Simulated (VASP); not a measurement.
# AlP: gap of the starting hybrid against share of exact exchange, fitted and tested on a withheld row

The database entry behind the starting cell differs from later determinations by our own check (0.1 to 0.3 % short, probably kX units), so it need not match the best structure at ambient conditions.

System: AlP, 1 P and 1 Al in the cell, space group F-43m. Cell as run: a = 3.854, b = 3.854, c = 3.854 Å, angles 60.0, 60.0, 60.0°, 2 atoms. From the study “GW on AlP”.

Method: GW series: G0W0 on PBE, G0W0 on HSE with 0.08 exact exchange, G0W0 on HSE with 0.16 exact exchange, G0W0 on HSE with 0.25 exact exchange, G0W0 on HSE with 0.33 exact exchange, G0W0 on HSE with 0.42 exact exchange, G0W0 on HSE with 0.50 exact exchange; plane waves and PAW (VASP 6.6.1).

G0W0 on a 6x6x6 mesh.

The table, with one value held back:

```csv
share of exact exchange,gap of the starting hybrid (eV)
0,1.570
0.08,1.788
0.16,2.014
0.25,2.276
0.33,2.514
0.42,2.787
0.5,?
```

What gap of the starting hybrid should the row at share of exact exchange = 0.5 hold? Fit a suitable law to the other rows.

**Law.** To first order the levels move in proportion to the share of exact exchange, so the gap is fitted as a straight line in it. In symbols, E_g = c0 + c1 a, with gap of the starting hybrid in eV.

**Fit.** Least squares on 6 rows: the means are 0.206667 for a and 2.15817 for the value; the sums about the means are Sxx = 0.123533 and Sxy = 0.358313. So c1 = Sxy/Sxx = 2.90054 and c0 = 2.15817 − c1 × 0.206667 = 1.55872.

```csv
share of exact exchange,a,computed,fit,computed − fit
0,0,1.570,1.5587,0.0113
0.08,0.08,1.788,1.7908,-0.0028
0.16,0.16,2.014,2.0228,-0.0088
0.25,0.25,2.276,2.2839,-0.0079
0.33,0.33,2.514,2.5159,-0.0019
0.42,0.42,2.787,2.7769,0.0101
```

The slope is 0.29 eV for each 0.1 of exact exchange.

**Prediction.** At share of exact exchange = 0.5, a = 0.5, so the law predicts 3.0090 eV. The computed value is 3.036 eV, 0.0270 above the prediction (0.9 % of it). The row lies beyond the fitted rows, so this is an extrapolation. The miss is 3.4 times the rms residual of the fit, 0.0079.

Wall times in the study that this comes from, which may hold more runs than are used here (VASP, PBE, AlP, 2 atoms, k-mesh 6×6×6, cutoff 300 eV), all on 8 MPI ranks of AMD EPYC 7R13 (Zen 3), shared host:

| run | bands | screening cutoff | wall time |
| --- | --- | --- | --- |
| SCF and bands | – | – | 11 s |
| empty bands | – | – | 8.2 s |
| G0W0 | 128 | 120 eV | 3.3 min |
| SCF | – | – | 4.2 s |

Each time is that of one step. Some steps read the files of earlier runs, which need not all be listed here.

[Lines on the potential files, build, host, timing and source positions are cut from VASP's logs without a mark.]

[Logs are printed without paths, hosts, clocks, repeated set-up lines and the standing remarks that a program may print on its own settings, such as how far it seeks lower states.]

[Hosts, paths, dates, database ids (printed as entryN), source tags and the programs' standing remarks are cut or masked in the printed files.]

[Pressures printed for these runs are not shown converged in the cutoff: they can be off by several GPa and have the wrong sign.]

[In band tables of VASP the shares of atoms and orbitals are scaled to a sum of 1 inside the atoms' spheres.]
